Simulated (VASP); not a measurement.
# NaLi3 (P1) in VASP: notebook

The runs below take NaLi3 through single point, with PBEsol.

All numbers are computed with VASP 6.6.1; they aren't measurements. Logs are shortened: lines on timing, memory, paths and dates and some standing lists are left out, and cuts for length are marked.

**1. The cell of the first run**

The typed cell holds 4 atoms: a = 5.680 Å, b = 5.594 Å, c = 5.698 Å, α = 130.17°, β = 130.22°, γ = 73.68°.

**2. Single point, PBEsol**

Input file INCAR:

```
SYSTEM = NaLi3
PREC = Accurate
ENCUT = 520
EDIFF = 1E-6
ISMEAR = -1
SIGMA = 0.05
LREAL = .FALSE.
LASPH = .TRUE.
NELM = 80
ALGO = Normal
ISIF = 2
LWAVE = .FALSE.
LCHARG = .FALSE.
GGA = PS
NBANDS = 16
```

Input file KPOINTS:

```
regular mesh
0
G
  4 4 5
  0 0 0
```

Input file POSCAR:

```
NaLi3
1.0
   -2.4490600000      2.3832800000      4.5372900000
    2.3154400000     -2.4123400000      4.4852000000
    2.4425000000      2.4057900000     -4.5517700000
Na Li
1 3
Direct
    0.0080869690      0.0314854099      0.0193303181
    0.7716600000      0.2490500000      0.5212300000
    0.2498400000      0.7144700000      0.4580000000
    0.4963700000      0.4937100000      0.9888300000
```

Potentials or basis: VASP PAW PBE potentials, release 64 (Na_pv, Li_sv).

Started as:

```
$ cat potpaw_PBE.64/Na_pv/POTCAR potpaw_PBE.64/Li_sv/POTCAR > POTCAR
$ mpirun -np 1 vasp_std > vasp.out
```

OUTCAR:

```text
SYSTEM = NaLi3
   PREC = Accurate
   ENCUT = 520
   EDIFF = 1E-6
   ISMEAR = -1
   LREAL = .FALSE.
   LASPH = .TRUE.
   NELM = 80
   ISIF = 2
   GGA = PS

 ion  position               nearest neighbor table
   1  0.008  0.031  0.019-
   2  0.772  0.249  0.521-
   3  0.250  0.714  0.458-
   4  0.496  0.494  0.989-

  LATTYP: Found a triclinic cell.
 ALAT       =     5.5944316699
 B/A-ratio  =     0.8560469885
 C/A-ratio  =     0.8505618565
 COS(alpha) =     0.0027038463
 COS(beta)  =     0.4032195140
 COS(gamma) =     0.4341923633

  Lattice vectors:

 A1 = (   2.3154400000,  -2.4123400000,   4.4852000000)
 A2 = (   0.0065600000,  -4.7890700000,   0.0144800000)
 A3 = (   4.7579400000,  -0.0065500000,  -0.0665700000)

Analysis of symmetry for initial positions (statically):
=====================================================================
 Subroutine PRICEL returns:
 Original cell was already a primitive cell.

 Routine SETGRP: Setting up the symmetry group for a
 triclinic supercell.

 Subroutine GETGRP returns: Found  1 space group operations
 (whereof  1 operations were pure point group operations)
 out of a pool of  2 trial point group operations.

The static configuration has the point symmetry C_1 .

Analysis of symmetry for dynamics (positions and initial velocities):
=====================================================================
 Subroutine PRICEL returns:
 Original cell was already a primitive cell.

 Routine SETGRP: Setting up the symmetry group for a
 triclinic supercell.

 Subroutine GETGRP returns: Found  1 space group operations
 (whereof  1 operations were pure point group operations)
 out of a pool of  2 trial point group operations.

The dynamic configuration has the point symmetry C_1 .

 Subroutine INISYM returns: Found  1 space group operations
 (whereof  1 operations are pure point group operations),
 and found     1 'primitive' translations

----------------------------------------------------------------------------------------

                                     Primitive cell

  volume of cell :     102.7712

  direct lattice vectors                    reciprocal lattice vectors
    -2.449060000  2.383280000  4.537290000     0.001848451  0.209148573  0.111535158
     2.315440000 -2.412340000  4.485200000     0.211770494  0.000634682  0.113972442
     2.442500000  2.405790000 -4.551770000     0.210515904  0.209108633  0.003791174

  length of vectors
     5.680221737  5.594431670  5.698442060     0.237037199  0.240492957  0.296745243

  position of ions in fractional coordinates (direct lattice)
     0.008086969  0.031485410  0.019330318
     0.771660000  0.249050000  0.521230000
     0.249840000  0.714470000  0.458000000
     0.496370000  0.493710000  0.988830000

  ion indices of the primitive-cell ions
   primitive index   ion index
                 1           1
                 2           2
                 3           3
                 4           4

----------------------------------------------------------------------------------------

 KPOINTS: regular mesh

Automatic generation of k-mesh.
 Grid dimensions read from file:
 generate k-points for:    4    4    5

 Generating k-lattice:

  Cartesian coordinates                     Fractional coordinates (reciprocal lattice)
     0.000462113  0.052287143  0.027883789     0.250000000  0.000000000  0.000000000
     0.052942623  0.000158670  0.028493110     0.000000000  0.250000000  0.000000000
     0.042103181  0.041821727  0.000758235    -0.000000000  0.000000000  0.200000000

  Length of vectors
     0.059259300  0.060123239  0.059349049

  Shift w.r.t. Gamma in fractional coordinates (k-lattice)
     0.000000000  0.000000000  0.000000000

 Subroutine IBZKPT returns following result:
 ===========================================

 Found     42 irreducible k-points:

 Following reciprocal coordinates:
            Coordinates               Weight
  0.000000  0.000000  0.000000      1.000000
  0.250000 -0.000000  0.000000      2.000000
  0.500000 -0.000000  0.000000      1.000000
 -0.000000  0.250000  0.000000      2.000000
  0.250000  0.250000  0.000000      2.000000
  0.500000  0.250000  0.000000      2.000000
[... 16 lines left out ...]
  0.000000 -0.250000  0.200000      2.000000
  0.250000 -0.250000  0.200000      2.000000
 [... further k-points ...]
   k-points           NKPTS =     42   k-points in BZ     NKDIM =     42   number of bands    NBANDS=     16
   number of dos      NEDOS =    301   number of ions     NIONS =      4
   total plane-waves  NPLWV =  74088
   dimension x,y,z NGX =    42 NGY =   42 NGZ =   42
   dimension x,y,z NGXF=    84 NGYF=   84 NGZF=   84
   ions per type =               1   3
   NGX,Y,Z   is equivalent  to a cutoff of  12.29, 12.48, 12.25 a.u.
   NGXF,Y,Z  is equivalent  to a cutoff of  24.58, 24.96, 24.51 a.u.
 SYSTEM =  NaLi3
   PREC   = accura    normal or accurate (medium, high low for compatibility)
   ISTART =      0    job   : 0-new  1-cont  2-samecut
   ICHARG =      2    charge: 1-file 2-atom 10-const
   ISPIN  =      1    spin polarized calculation?
   LNONCOLLINEAR =      F non collinear calculations
   LSORBIT =      F    spin-orbit coupling
   LASPH  =      T    aspherical Exc in radial PAW
   ENCUT  =  520.0 eV  38.22 Ry    6.18 a.u.  10.56 10.40 10.60*2*pi/ulx,y,z
   NELM   =     80;   NELMIN=  2; NELMDL= -5     # of ELM steps
   EDIFF  = 0.1E-05   stopping-criterion for ELM
   LREAL  =      F    real-space projection
   EDIFFG = 0.1E-04   stopping-criterion for IOM
   NSW    =      0    number of steps for IOM
   IBRION =     -1    ionic relax: 0-MD 1-quasi-New 2-CG
   NFREE  =      0    steps in history (QN), initial steepest desc. (CG)
   ISIF   =      2    stress and relaxation
   ISYM   =      2    0-nonsym 1-usesym 2-fastsym
   POTIM  = 0.5000    time-step for ionic-motion
   TEBEG  =    0.0;   TEEND  =   0.0 temperature during run
   PSTRESS=    0.0 pullay stress
   NELECT =      16.0000    total number of electrons
   NUPDOWN=      -1.0000    fix difference up-down
   EMIN   =  10.00;   EMAX   =-10.00  energy-range for DOS
   EFERMI =   0.00;   METHOD = LEGACY
   ISMEAR =    -1;   SIGMA  =   0.05  broadening in eV -4-tet -1-fermi 0-gaus
   EFERMI_NEDOS =   21; number of points for ismear=-14 and -15
   IALGO  =     38    algorithm
   IMIX   =      4    mixing-type and parameters
     AMIX     =   0.40;   BMIX     =  1.00
     AMIX_MAG =   1.60;   BMIX_MAG =  1.00
  volume/ion in A,a.u.               =      25.69       173.38
  Fermi-wavevector in a.u.,A,eV,Ry     =   0.880693  1.664268 10.552943  0.775619
  Thomas-Fermi vector in A             =   2.001087
   LORBIT       =      0    0 simple, 1 ext, 2 COOP (PROOUT), +10 PAW based schemes
   GGA     = PS    functional components
   LHFCALC =     F    Hartree Fock is set to
   AEXX    =    0.0000 exact exchange contribution
   IVDW    =     0    specifies the selected vdW correction
   LEPSILON=     F    determine dielectric tensor
   LRPA    =     F    only Hartree local field effects (RPA)
 non-spin polarized calculation
  energy-cutoff  :      520.00
  volume of cell :      102.77
 maximum number of plane-waves:      2788
   NGX = 21   NGY = 21   NGZ = 21

 number of electron      16.0000007 magnetization

 Free energy of the ion-electron system (eV)
  ---------------------------------------------------
  ext. energy  EPLUGINS =         0.00000000
  ---------------------------------------------------
  free energy    TOTEN  =        -7.11322498 eV

  energy without entropy =       -7.09768859  energy(sigma->0) =       -7.10545679

 E-fermi :   0.3190     XC(G=0):  -6.7381

 val. band max:        0.3045237677   @ k =   0.2500   0.0000   0.4000
 cond. band min:       0.3336245931   @ k =  -0.0000   0.2500   0.4000
 fundamental gap:      0.0291008254
 Fermi energy:         0.3190135266

 k-point     1 :       0.0000    0.0000    0.0000
  band No.  band energies     occupation
      1     -46.0357      2.00000
      2     -46.0221      2.00000
      3     -45.9681      2.00000
      4     -23.8755      2.00000
      5     -23.8681      2.00000
      6     -23.8636      2.00000
[... 8 lines left out ...]
     15       4.5907      0.00000
     16       6.8555      0.00000

 k-point     2 :       0.2500   -0.0000    0.0000
  band No.  band energies     occupation
      1     -46.0354      2.00000
      2     -46.0222      2.00000
      3     -45.9682      2.00000
      4     -23.8755      2.00000
      5     -23.8687      2.00000
      6     -23.8637      2.00000
[... 8 lines left out ...]
     15       5.8064      0.00000
     16       6.1051      0.00000

 k-point     3 :       0.5000   -0.0000    0.0000
  band No.  band energies     occupation
      1     -46.0352      2.00000
      2     -46.0223      2.00000
      3     -45.9682      2.00000
      4     -23.8755      2.00000
      5     -23.8693      2.00000
      6     -23.8637      2.00000
[... 8 lines left out ...]
     15       6.8627      0.00000
     16       7.8610      0.00000

 k-point     4 :      -0.0000    0.2500    0.0000
  band No.  band energies     occupation
      1     -46.0355      2.00000
      2     -46.0222      2.00000
      3     -45.9682      2.00000
      4     -23.8759      2.00000
      5     -23.8681      2.00000
      6     -23.8639      2.00000
[... 8 lines left out ...]
     15       5.7578      0.00000
     16       6.0786      0.00000
[... 324 lines left out ...]
 k-point    22 :      -0.2500    0.5000    0.2000
  band No.  band energies     occupation
      1     -46.0353      2.00000
      2     -46.0222      2.00000
      3     -45.9682      2.00000
      4     -23.8761      2.00000
      5     -23.8681      2.00000
      6     -23.8640      2.00000
[... 8 lines left out ...]
     15       7.2176      0.00000
     16       7.5586      0.00000

 k-point    23 :       0.0000   -0.2500    0.2000
  band No.  band energies     occupation
      1     -46.0355      2.00000
      2     -46.0222      2.00000
      3     -45.9681      2.00000
      4     -23.8755      2.00000
      5     -23.8685      2.00000
      6     -23.8636      2.00000
[... 8 lines left out ...]
     15       5.8464      0.00000
     16       6.2567      0.00000

 k-point    24 :       0.2500   -0.2500    0.2000
  band No.  band energies     occupation
      1     -46.0352      2.00000
      2     -46.0223      2.00000
      3     -45.9682      2.00000
      4     -23.8755      2.00000
      5     -23.8693      2.00000
      6     -23.8637      2.00000
[... 8 lines left out ...]
     15       6.8084      0.00000
     16       6.9405      0.00000

 [... further k-points ...]
[... 5 lines left out ...]
  --------------------------------------------------------------------------------------
  -------------------------------------------------------------------------------------
  Total       -0.3705052     -0.3296376     -0.3580499      0.0116188      0.0115823      0.3740823
  in kB       -5.7760829     -5.1389679     -5.5819084      0.1811343      0.1805654      5.8318484
  external PRESSURE =      -5.4989864 kB  Pullay stress =       0.0000000 kB

 VOLUME and BASIS-vectors are now :
 -----------------------------------------------------------------------------
  energy-cutoff  :      520.00
  volume of cell :      102.77
      direct lattice vectors                 reciprocal lattice vectors
    -2.449060000  2.383280000  4.537290000     0.001848451  0.209148573  0.111535158
     2.315440000 -2.412340000  4.485200000     0.211770494  0.000634682  0.113972442
     2.442500000  2.405790000 -4.551770000     0.210515904  0.209108633  0.003791174

 POSITION                                       TOTAL-FORCE (eV/Angst)
 -----------------------------------------------------------------------------------
      0.10031     -0.01018      0.08992        -0.236986      0.040094     -0.149692
     -0.04008      2.49226      2.24577        -0.055165     -0.128462      0.054555
      2.16110     -0.02625      2.25343         0.252307      0.042657      0.086474
      2.34273      2.37091     -0.03436         0.039844      0.045711      0.008663
 -----------------------------------------------------------------------------------
    total drift:                                0.000172      0.000532      0.000589

  FREE ENERGIE OF THE ION-ELECTRON SYSTEM (eV)
  ---------------------------------------------------
  free  energy   TOTEN  =        -7.1132249841 eV

  energy  without entropy=       -7.0976885869  energy(sigma->0) =       -7.10545679
```

It took 66 s on 1 thread of Intel Xeon 8259CL, shared host; peak memory 0.27 GiB.

Results:

| Item | Value |
| --- | --- |
| Free energy | -7.1132 eV |
| Largest force | 0.283 eV/Å |
| Band gap on the k mesh | zero (bands 8 and 9 overlap by 2.83 eV) |

Forces in eV/Å, atoms in the order of the input:
```
Na  -0.237  0.040 -0.150
Li  -0.055 -0.128  0.055
Li   0.252  0.043  0.086
Li   0.040  0.046  0.009
```

Caveat: the k points lie up to 0.36 Å⁻¹ apart, too coarse for converged energies and pressures of a metal; the cutoff is under 1.25 times the usual one of these potentials, so pressure, stress and relaxed cells hold a basis-set (Pulay) error; the PAW data sets were made with another functional, which shifts forces and pressure a little.

**3. Single point, PBEsol**

Input file INCAR:

```
SYSTEM = NaLi3
PREC = Accurate ; ENCUT = 520
EDIFF = 1E-6 ; ISMEAR = -1
SIGMA = 0.05 ; LREAL = .False.
LASPH = .True. ; NELM = 60
ALGO = Normal ; ISIF = 2
LWAVE = .False. ; LCHARG = .False.
GGA = PS ; NBANDS = 16
```

Input file KPOINTS:

```
Automatic mesh
0
Gamma
  4 4 5
  0 0 0
```

POSCAR: that of step 2 with these lines changed.

```diff
@@ -8,3 +8,3 @@
 Direct
-    0.0080869690      0.0314854099      0.0193303181
+    0.0080130310      0.0230145901      0.0109096819
     0.7716600000      0.2490500000      0.5212300000
```

Potentials or basis: VASP PAW PBE potentials, release 64 (Na_pv, Li_sv).

Started as:

```
$ cat potpaw_PBE.64/Na_pv/POTCAR potpaw_PBE.64/Li_sv/POTCAR > POTCAR
$ mpirun -np 1 vasp_std > vasp.out
```

Run time: 66 s. Hardware: 1 thread of Intel Xeon 8259CL, shared host; peak memory 0.27 GiB.

It converged, with:

* Free energy: -7.1217 eV
* Largest force: 0.250 eV/Å
* Band gap on the k mesh: zero (bands 8 and 9 overlap by 2.83 eV)

Forces in eV/Å, atoms in the order of the input:
```
Na  -0.185  0.041 -0.139
Li  -0.066 -0.129  0.056
Li   0.235  0.043  0.074
Li   0.016  0.045  0.008
```

Levels at points of the mesh, in eV from the Fermi level:
```csv
k point,band 6,band 7,band 8,band 9,band 10,band 11
"(0.00, 0.00, 0.00)",-24.18,-3.36,1.96,2.74,2.83,3.32
"(0.50, 0.00, 0.00)",-24.18,-1.68,-1.47,1.20,1.60,2.95
"(0.00, 0.50, 0.00)",-24.18,-1.61,-1.44,0.98,1.68,3.09
"(0.50, 0.50, 0.00)",-24.18,-0.72,-0.46,0.16,0.37,1.97
```

Caveat: the k points lie up to 0.36 Å⁻¹ apart, too coarse for converged energies and pressures of a metal; the cutoff is under 1.25 times the usual one of these potentials, so pressure, stress and relaxed cells hold a basis-set (Pulay) error; the PAW data sets were made with another functional, which shifts forces and pressure a little.

**4. Single point, PBEsol**

This run uses another cell than the first one, of 25.56 Å³/atom.

Input file INCAR:

```
SYSTEM = NaLi3
PREC = Accurate
ENCUT = 520
EDIFF = 1E-7
ISMEAR = -1
SIGMA = 0.05
LREAL = .False.
LASPH = .True.
NELM = 100
ALGO = Normal
ISIF = 2
LWAVE = .False.
LCHARG = .False.
GGA = PS
NBANDS = 16
```

Input file KPOINTS:

```
regular mesh
0
Gamma
  4 4 5
  0 0 0
```

Input file POSCAR:

```
NaLi3
1.0
   -2.4449714114      2.3793012280      4.5297152113
    2.3115744836     -2.4083127137      4.4777121731
    2.4384223630      2.4017736486     -4.5441710376
Na Li
1 3
Direct
    0.0080500000      0.0272500000      0.0151200000
    0.7716600000      0.2490500000      0.5212300000
    0.2498400000      0.7144700000      0.4580000000
    0.4963700000      0.4937100000      0.9888300000
```

Started as:

```
$ cat potpaw_PBE.64/Na_pv/POTCAR potpaw_PBE.64/Li_sv/POTCAR > POTCAR
$ mpirun -np 1 vasp_std > vasp.out
```

It took 76 s on 1 thread of Intel Xeon 8259CL, shared host; peak memory 0.27 GiB.

Results (log left out):

| Property | Result |
| --- | --- |
| Free energy | -7.1192 eV |
| Largest force | 0.262 eV/Å |
| Band gap on the k mesh | zero (bands 8 and 9 overlap by 2.84 eV) |

Forces on the atoms (eV/Å):
```
Na  -0.212  0.041 -0.146
Li  -0.062 -0.130  0.056
Li   0.245  0.043  0.081
Li   0.028  0.046  0.009
```

Levels at points of the mesh, in eV from the Fermi level:
| k point | band 4 | band 5 | band 6 | band 7 | band 8 | band 9 | band 10 | band 11 | band 12 | band 13 |
| --- | --- | --- | --- | --- | --- | --- | --- | --- | --- | --- |
| (0.00, 0.00, 0.00) | -24.19 | -24.18 | -24.18 | -3.37 | 1.96 | 2.75 | 2.84 | 3.33 | 3.51 | 3.55 |
| (0.50, 0.00, 0.00) | -24.19 | -24.18 | -24.18 | -1.69 | -1.47 | 1.20 | 1.61 | 2.96 | 3.92 | 5.35 |
| (0.00, 0.50, 0.00) | -24.19 | -24.18 | -24.18 | -1.61 | -1.44 | 0.98 | 1.69 | 3.10 | 3.50 | 5.28 |
| (0.50, 0.50, 0.00) | -24.19 | -24.18 | -24.18 | -0.73 | -0.46 | 0.16 | 0.37 | 1.99 | 2.30 | 4.74 |

Caveat: the k points lie up to 0.36 Å⁻¹ apart, too coarse for converged energies and pressures of a metal; the cutoff is under 1.25 times the usual one of these potentials, so pressure, stress and relaxed cells hold a basis-set (Pulay) error; the PAW data sets were made with another functional, which shifts forces and pressure a little.

[end of part 1 of 2]

The gap in the log of VASP goes by the Fermi energy; the results here count the filled bands.